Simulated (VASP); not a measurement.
# BaReO3 (Pm-3m) in VASP: further runs

BaReO3 is run at these levels: PBEsol; tasks: relaxation of cell and atoms.

Everything below comes from runs of VASP 6.6.1. Logs are shortened: lines on timing, memory, paths and dates and some standing lists are left out, and cuts for length are marked.

### Step 1. The cell of the first run

Symmetry: Pm-3m, No. 221, cubic system. Conventional cell: a = 4.065 Å, b = 4.065 Å, c = 4.065 Å, α = 90.00°, β = 90.00°, γ = 90.00°. Within 3.8 Å of Ba (site symmetry m-3m) lie 12 O at 2.87 Å and 8 Re at 3.52 Å. Within 2.7 Å of Re (site symmetry m-3m) lie 6 O at 2.03 Å. Within 2.7 Å of O (site symmetry 4/mmm) lie 2 Re at 2.03 Å.

### Step 2. Relaxation of cell and atoms, PBEsol, target pressure 30 GPa, at which the enthalpy is minimised

INCAR

```
  PREC = Accurate
  ENCUT = 600
  EDIFF = 1E-7
  ISMEAR = -1
  SIGMA = 0.1
  LREAL = F
  LASPH = T
  NELM = 80
  ALGO = Normal
  ISIF = 3
  LWAVE = F
  LCHARG = F
  GGA = PS
  IBRION = 2
  NSW = 100
  EDIFFG = -0.005
  PSTRESS = 300.0
```

KPOINTS

```
Automatic mesh
0
Gamma
  6 6 6
```

POSCAR

```
BaReO3
1.0
    4.0647320000      0.0000000000      0.0000000000
    0.0000000000      4.0647320000      0.0000000000
    0.0000000000      0.0000000000      4.0647320000
Ba Re O
1 1 3
Direct
    0.0000000000      0.0000000000      0.0000000000
    0.5000000000      0.5000000000      0.5000000000
    0.5000000000      0.5000000000      0.0000000000
    0.5000000000      0.0000000000      0.5000000000
    0.0000000000      0.5000000000      0.5000000000
```

Potentials or basis: VASP PAW PBE potentials, release 64 (Ba_sv, Re, O).

Run with:

```bash
$ cat potpaw_PBE.64/Ba_sv/POTCAR potpaw_PBE.64/Re/POTCAR potpaw_PBE.64/O/POTCAR > POTCAR
$ mpirun -np 1 vasp_std > vasp.out
```

OUTCAR:

```text
PREC = Accurate
   ENCUT = 600
   EDIFF = 1E-7
   ISMEAR = -1
   LREAL = F
   LASPH = T
   NELM = 80
   ISIF = 3
   GGA = PS
   IBRION = 2
   NSW = 100
   EDIFFG = -0.005
   PSTRESS = 300.0

 ion  position               nearest neighbor table
   1  0.000  0.000  0.000-   3 2.87   4 2.87   5 2.87   4 2.87   5 2.87   3 2.87   5 2.87   5 2.87
                             3 2.87   4 2.87   4 2.87   3 2.87   2 3.52   2 3.52   2 3.52   2 3.52
   2  0.500  0.500  0.500-   3 2.03   4 2.03   5 2.03   3 2.03   4 2.03   5 2.03   1 3.52   1 3.52
                             1 3.52   1 3.52   1 3.52   1 3.52   1 3.52   1 3.52
   3  0.500  0.500  0.000-   2 2.03   2 2.03   1 2.87   1 2.87   1 2.87   1 2.87
   4  0.500  0.000  0.500-   2 2.03   2 2.03   1 2.87   1 2.87   1 2.87   1 2.87
   5  0.000  0.500  0.500-   2 2.03   2 2.03   1 2.87   1 2.87   1 2.87   1 2.87

  LATTYP: Found a simple cubic cell.
 ALAT       =     4.0647320000

  Lattice vectors:

 A1 = (   4.0647320000,   0.0000000000,   0.0000000000)
 A2 = (   0.0000000000,   4.0647320000,   0.0000000000)
 A3 = (   0.0000000000,   0.0000000000,   4.0647320000)

Analysis of symmetry for initial positions (statically):
=====================================================================
 Subroutine PRICEL returns:
 Original cell was already a primitive cell.

 Routine SETGRP: Setting up the symmetry group for a
 simple cubic supercell.

 Subroutine GETGRP returns: Found 48 space group operations
 (whereof 48 operations were pure point group operations)
 out of a pool of 48 trial point group operations.

The static configuration has the point symmetry O_h .

Analysis of symmetry for dynamics (positions and initial velocities):
=====================================================================
 Subroutine PRICEL returns:
 Original cell was already a primitive cell.

 Routine SETGRP: Setting up the symmetry group for a
 simple cubic supercell.

 Subroutine GETGRP returns: Found 48 space group operations
 (whereof 48 operations were pure point group operations)
 out of a pool of 48 trial point group operations.

The dynamic configuration has the point symmetry O_h .

 Subroutine INISYM returns: Found 48 space group operations
 (whereof 48 operations are pure point group operations),
 and found     1 'primitive' translations

----------------------------------------------------------------------------------------

                                     Primitive cell

  volume of cell :      67.1577

  direct lattice vectors                    reciprocal lattice vectors
     4.064732000  0.000000000  0.000000000     0.246018680  0.000000000  0.000000000
     0.000000000  4.064732000  0.000000000     0.000000000  0.246018680  0.000000000
     0.000000000  0.000000000  4.064732000     0.000000000  0.000000000  0.246018680

  length of vectors
     4.064732000  4.064732000  4.064732000     0.246018680  0.246018680  0.246018680

  position of ions in fractional coordinates (direct lattice)
     0.000000000  0.000000000  0.000000000
     0.500000000  0.500000000  0.500000000
     0.500000000  0.500000000  0.000000000
     0.500000000  0.000000000  0.500000000
     0.000000000  0.500000000  0.500000000

  ion indices of the primitive-cell ions
   primitive index   ion index
                 1           1
                 2           2
                 3           3
                 4           4
                 5           5

----------------------------------------------------------------------------------------

 KPOINTS: Automatic mesh

Automatic generation of k-mesh.
 Grid dimensions read from file:
 generate k-points for:    6    6    6

 Generating k-lattice:

  Cartesian coordinates                     Fractional coordinates (reciprocal lattice)
     0.041003113  0.000000000  0.000000000     0.166666667  0.000000000  0.000000000
     0.000000000  0.041003113  0.000000000     0.000000000  0.166666667  0.000000000
     0.000000000  0.000000000  0.041003113     0.000000000  0.000000000  0.166666667

  Length of vectors
     0.041003113  0.041003113  0.041003113

  Shift w.r.t. Gamma in fractional coordinates (k-lattice)
     0.000000000  0.000000000  0.000000000

 Subroutine IBZKPT returns following result:
 ===========================================

 Found     20 irreducible k-points:

 Following reciprocal coordinates:
            Coordinates               Weight
  0.000000  0.000000  0.000000      1.000000
  0.166667  0.000000  0.000000      6.000000
  0.333333  0.000000  0.000000      6.000000
  0.500000  0.000000  0.000000      3.000000
  0.166667  0.166667  0.000000     12.000000
  0.333333  0.166667  0.000000     24.000000
[... 12 lines left out ...]
  0.500000  0.500000  0.333333      6.000000
  0.500000  0.500000  0.500000      1.000000
   k-points           NKPTS =     20   k-points in BZ     NKDIM =     20   number of bands    NBANDS=     21
   number of dos      NEDOS =    301   number of ions     NIONS =      5
   total plane-waves  NPLWV =  32768
   dimension x,y,z NGX =    32 NGY =   32 NGZ =   32
   dimension x,y,z NGXF=    64 NGYF=   64 NGZF=   64
   ions per type =               1   1   3
   NGX,Y,Z   is equivalent  to a cutoff of  13.09, 13.09, 13.09 a.u.
   NGXF,Y,Z  is equivalent  to a cutoff of  26.18, 26.18, 26.18 a.u.
 SYSTEM =  unknown system
   PREC   = accura    normal or accurate (medium, high low for compatibility)
   ISTART =      0    job   : 0-new  1-cont  2-samecut
   ICHARG =      2    charge: 1-file 2-atom 10-const
   ISPIN  =      1    spin polarized calculation?
   LNONCOLLINEAR =      F non collinear calculations
   LSORBIT =      F    spin-orbit coupling
   LASPH  =      T    aspherical Exc in radial PAW
   ENCUT  =  600.0 eV  44.10 Ry    6.64 a.u.   8.12  8.12  8.12*2*pi/ulx,y,z
   NELM   =     80;   NELMIN=  2; NELMDL= -5     # of ELM steps
   EDIFF  = 0.1E-06   stopping-criterion for ELM
   LREAL  =      F    real-space projection
   EDIFFG = -.5E-02   stopping-criterion for IOM
   NSW    =    100    number of steps for IOM
   IBRION =      2    ionic relax: 0-MD 1-quasi-New 2-CG
   NFREE  =      1    steps in history (QN), initial steepest desc. (CG)
   ISIF   =      3    stress and relaxation
   ISYM   =      2    0-nonsym 1-usesym 2-fastsym
   POTIM  = 0.5000    time-step for ionic-motion
   TEBEG  =    0.0;   TEEND  =   0.0 temperature during run
   PSTRESS=  300.0 pullay stress
   NELECT =      35.0000    total number of electrons
   NUPDOWN=      -1.0000    fix difference up-down
   EMIN   =  10.00;   EMAX   =-10.00  energy-range for DOS
   EFERMI =   0.00;   METHOD = LEGACY
   ISMEAR =    -1;   SIGMA  =   0.10  broadening in eV -4-tet -1-fermi 0-gaus
   EFERMI_NEDOS =   21; number of points for ismear=-14 and -15
   IALGO  =     38    algorithm
   IMIX   =      4    mixing-type and parameters
     AMIX     =   0.40;   BMIX     =  1.00
     AMIX_MAG =   1.60;   BMIX_MAG =  1.00
  volume/ion in A,a.u.               =      13.43        90.64
  Fermi-wavevector in a.u.,A,eV,Ry     =   1.317444  2.489609 23.615081  1.735659
  Thomas-Fermi vector in A             =   2.447485
   LORBIT       =      0    0 simple, 1 ext, 2 COOP (PROOUT), +10 PAW based schemes
   GGA     = PS    functional components
   LHFCALC =     F    Hartree Fock is set to
   AEXX    =    0.0000 exact exchange contribution
   IVDW    =     0    specifies the selected vdW correction
   LEPSILON=     F    determine dielectric tensor
   LRPA    =     F    only Hartree local field effects (RPA)
 conjugate gradient relaxation of ions
 non-spin polarized calculation
  energy-cutoff  :      600.00
  volume of cell :       67.16
 maximum number of plane-waves:      2272
   NGX = 17   NGY = 17   NGZ = 17

--------------------------------------- Ionic step        1  -------------------------------------------

 number of electron      35.0000018 magnetization

 Free energy of the ion-electron system (eV)
  ---------------------------------------------------
  ext. energy  EPLUGINS =         0.00000000
  ---------------------------------------------------
  free energy    TOTEN  =       -41.31897334 eV

  energy without entropy =      -41.20957183  energy(sigma->0) =      -41.26427259

------------------------ aborting loop because EDIFF is reached ----------------------------------------

  FORCE on cell =-STRESS in cart. coord.  units (eV):
  Direction    XX          YY          ZZ          XY          YZ          ZX
  --------------------------------------------------------------------------------------
  -------------------------------------------------------------------------------------
  Total       -2.8504667     -2.8504667     -2.8504667     -0.0000000     -0.0000000      0.0000000
  in kB      -68.0034278    -68.0034278    -68.0034278     -0.0000000     -0.0000000      0.0000000
  external PRESSURE =    -368.0034278 kB  Pullay stress =     300.0000000 kB

 VOLUME and BASIS-vectors are now :
 -----------------------------------------------------------------------------
  energy-cutoff  :      600.00
  volume of cell :       67.16
      direct lattice vectors                 reciprocal lattice vectors
     4.064732000  0.000000000  0.000000000     0.246018680  0.000000000  0.000000000
     0.000000000  4.064732000  0.000000000     0.000000000  0.246018680  0.000000000
     0.000000000  0.000000000  4.064732000     0.000000000  0.000000000  0.246018680
[... 11 lines left out ...]
  FREE ENERGIE OF THE ION-ELECTRON SYSTEM (eV)
  ---------------------------------------------------
  free  energy   TOTEN  =       -41.3189733389 eV

  energy  without entropy=      -41.2095718322  energy(sigma->0) =      -41.26427259

  enthalpy is  TOTEN    =       -28.7440188504 eV   P V=       12.5749544885

--------------------------------------- Ionic step        2  -------------------------------------------

 number of electron      35.0000007 magnetization

 E-fermi :  12.3667     XC(G=0): -14.3183

 val. band max:       12.2917543716   @ k =   0.3333   0.3333   0.1667
 cond. band min:      12.5345667014   @ k =   0.3333   0.3333   0.1667
 fundamental gap:      0.2428123298
 Fermi energy:        12.3667388372

 k-point     1 :       0.0000    0.0000    0.0000
  band No.  band energies     occupation
      1     -18.0894      2.00000
      2     -12.0067      2.00000
      3     -12.0067      2.00000
      4     -10.7662      2.00000
      5      -2.8119      2.00000
      6      -2.8119      2.00000
[... 13 lines left out ...]
     20      12.1213      1.84178
     21      12.1213      1.84178
[... 568 lines left out ...]
  FREE ENERGIE OF THE ION-ELECTRON SYSTEM (eV)
  ---------------------------------------------------
  free  energy   TOTEN  =       -40.8663400740 eV

  energy  without entropy=      -40.7776303126  energy(sigma->0) =      -40.82198519

  enthalpy is  TOTEN    =       -29.9222275420 eV   P V=       10.9441125319

--------------------------------------- Ionic step        5  -------------------------------------------

 number of electron      34.9999982 magnetization

 Free energy of the ion-electron system (eV)
  ---------------------------------------------------
  ext. energy  EPLUGINS =         0.00000000
  ---------------------------------------------------
  free energy    TOTEN  =       -40.80058518 eV

  energy without entropy =      -40.71276733  energy(sigma->0) =      -40.75667625

 E-fermi :   7.5084     XC(G=0): -12.3806

 val. band max:        7.4584135506   @ k =   0.3333   0.3333   0.1667
 cond. band min:       7.5689829137   @ k =   0.3333   0.3333   0.1667
 fundamental gap:      0.1105693631
 Fermi energy:         7.5084073549

 k-point     1 :       0.0000    0.0000    0.0000
  band No.  band energies     occupation
      1     -20.6119      2.00000
      2     -13.8859      2.00000
      3     -13.3231      2.00000
      4     -13.3231      2.00000
      5      -5.8310      2.00000
      6      -5.8310      2.00000
[... 13 lines left out ...]
     20       8.8751      0.00000
     21       8.8751      0.00000
[... 476 lines left out ...]
 POSITION                                       TOTAL-FORCE (eV/Angst)
 -----------------------------------------------------------------------------------
      0.00000      0.00000      0.00000        -0.000000     -0.000000      0.000000
      1.93637      1.93637      1.93637         0.000000     -0.000000     -0.000000
      1.93637      1.93637      0.00000        -0.000000     -0.000000      0.000000
      1.93637     -0.00000      1.93637        -0.000000      0.000000      0.000000
     -0.00000      1.93637      1.93637         0.000000     -0.000000      0.000000
 -----------------------------------------------------------------------------------
    total drift:                                0.000000     -0.000000     -0.000000

  FREE ENERGIE OF THE ION-ELECTRON SYSTEM (eV)
  ---------------------------------------------------
  free  energy   TOTEN  =       -40.8005851785 eV

  energy  without entropy=      -40.7127673261  energy(sigma->0) =      -40.75667625

  enthalpy is  TOTEN    =       -29.9246149828 eV   P V=       10.8759701957

 reached required accuracy - stopping structural energy minimisation
```

It took 51 s on 1 thread of Intel Xeon 6975P-C (Granite Rapids), shared host; peak memory 0.21 GiB.

What came out:

- Free energy: -40.8006 eV
- Relaxed volume: 11.62 Å³/atom
- Relaxed cell: a = 3.873 Å, b = 3.873 Å, c = 3.873 Å, α = 90.00°, β = 90.00°, γ = 90.00°
- Space group after relaxing (to 0.05 Å): Pm-3m (No. 221)
- Energy change on relaxing (the enthalpy is what falls): +103.7 meV/atom
- Ionic steps: 5
- Pressure after relaxing: 30.0 GPa

Step by step:
```tsv
step	energy change (eV)	largest force (eV/Å)	pressure (GPa)	volume (Å³)
1	0.0000	0.0000	-6.80	67.16
2	12.7746	0.0000	264.69	41.41
3	0.3411	0.0000	24.08	59.14
4	0.4526	0.0000	27.90	58.45
5	0.5184	0.0000	30.02	58.08
```

Final structure:
```
Ba Re O
1.0
     3.87275    0.00000    0.00000
     0.00000    3.87275    0.00000
     0.00000    0.00000    3.87275
Ba Re O
1 1 3
Direct
  0.00000 0.00000 0.00000
  0.50000 0.50000 0.50000
  0.50000 0.50000 0.00000
  0.50000 0.00000 0.50000
  0.00000 0.50000 0.50000
```

Caveat: the cell is relaxed towards a set pressure, so the enthalpy falls and the energy may rise; the PAW data sets were made with another functional, which shifts forces and pressure a little; spin-orbit coupling is left out, which moves the levels of the heavy elements; an odd number of electrons without spin polarisation forces a metal; a magnetic or distorted state may lie lower.

### Step 3. Relaxation of cell and atoms, PBEsol, target pressure 40 GPa, at which the enthalpy is minimised

INCAR

```
ALGO = Normal ; EDIFF = 1E-6
EDIFFG = -0.005 ; ENCUT = 600
GGA = PS ; IBRION = 2
ISIF = 3 ; ISMEAR = -1
LASPH = True ; LCHARG = False
LREAL = False ; LWAVE = False
NELM = 60 ; NSW = 100
PREC = Accurate ; PSTRESS = 400.0
SIGMA = 0.1
```

KPOINTS

```
k-points
0
Gamma
  6 6 6
```

POSCAR is that of step 2.

Potentials or basis: VASP PAW PBE potentials, release 64 (Ba_sv, Re, O).

Run with:

```bash
$ cat potpaw_PBE.64/Ba_sv/POTCAR potpaw_PBE.64/Re/POTCAR potpaw_PBE.64/O/POTCAR > POTCAR
$ mpirun -np 1 vasp_std > vasp.out
```

It took 92 s on 1 thread of Intel Xeon 6975P-C (Granite Rapids), shared host; peak memory 0.22 GiB.

The run converged. Its results:

* Free energy: -40.4574 eV
* Relaxed volume: 11.30 Å³/atom
* Relaxed cell: a = 3.837 Å, b = 3.837 Å, c = 3.837 Å, α = 90.00°, β = 90.00°, γ = 90.00°
* Space group after relaxing (to 0.05 Å): Pm-3m (No. 221)
* Energy change on relaxing (the enthalpy is what falls): +172.3 meV/atom
* Ionic steps: 16
* Pressure after relaxing: 40.0 GPa

Step by step:
| step | energy change (eV) | largest force (eV/Å) | pressure (GPa) | volume (Å³) |
| --- | --- | --- | --- | --- |
| 1 | 0.0000 | 0.0000 | -6.79 | 67.16 |
| 2 | 25.5176 | 0.0000 | 483.69 | 35.79 |
| 3 | 0.4936 | 0.0000 | 29.23 | 58.22 |
| 4 | 0.6920 | 0.0000 | 35.26 | 57.23 |
| 5 | 0.8642 | 0.0000 | 40.09 | 56.50 |
| 6 | 0.8147 | 0.0000 | 38.73 | 56.70 |
| 7 | 0.8182 | 0.0000 | 38.82 | 56.68 |
| 8 | 0.8288 | 0.0000 | 39.15 | 56.64 |
| 9 | 0.8290 | 0.0000 | 39.08 | 56.64 |
| 10 | 0.8296 | 0.0000 | 39.12 | 56.64 |
| 11 | 0.8308 | 0.0000 | 39.15 | 56.63 |
| 12 | 0.8331 | 0.0000 | 39.21 | 56.62 |
| 13 | 0.8378 | 0.0000 | 39.42 | 56.60 |
| 14 | 0.8473 | 0.0000 | 39.54 | 56.57 |
| 15 | 0.8663 | 0.0000 | 40.15 | 56.49 |
| 16 | 0.8616 | 0.0000 | 40.03 | 56.51 |

Final structure:
```cif
data_structure
_symmetry_space_group_name_H-M 'P 1'
_symmetry_Int_Tables_number 1
_cell_length_a 3.8374
_cell_length_b 3.8374
_cell_length_c 3.8374
_cell_angle_alpha 90.000
_cell_angle_beta 90.000
_cell_angle_gamma 90.000
_cell_volume 56.51
loop_
_atom_site_label
_atom_site_type_symbol
_atom_site_fract_x
_atom_site_fract_y
_atom_site_fract_z
_atom_site_occupancy
Ba1 Ba 0.00000 0.00000 0.00000 1
Re1 Re 0.50000 0.50000 0.50000 1
O1 O 0.50000 0.50000 0.00000 1
O2 O 0.50000 0.00000 0.50000 1
O3 O 0.00000 0.50000 0.50000 1
```

Levels at points of the mesh, in eV from the Fermi level:
| k point | band 13 | band 14 | band 15 | band 16 | band 17 | band 18 | band 19 | band 20 | band 21 |
| --- | --- | --- | --- | --- | --- | --- | --- | --- | --- |
| (0.00, 0.00, 0.00) | -5.40 | -4.20 | -4.20 | -4.20 | -3.13 | -3.13 | -3.13 | 1.25 | 1.25 |
| (0.50, 0.00, 0.00) | -6.40 | -6.17 | -4.96 | -4.96 | -2.87 | 0.43 | 0.43 | 1.96 | 3.75 |
| (0.50, 0.50, 0.00) | -5.91 | -4.77 | -4.77 | -4.14 | 0.47 | 0.47 | 1.31 | 3.06 | 4.83 |
| (0.50, 0.50, 0.50) | -6.86 | -4.03 | -4.03 | -4.03 | 1.90 | 1.90 | 1.90 | 3.32 | 3.32 |

Caveat: the cell is relaxed towards a set pressure, so the enthalpy falls and the energy may rise; the volume moved by over 15 % at a fixed basis, so the end points are rough; the PAW data sets were made with another functional, which shifts forces and pressure a little; spin-orbit coupling is left out, which moves the levels of the heavy elements; an odd number of electrons without spin polarisation forces a metal; a magnetic or distorted state may lie lower.
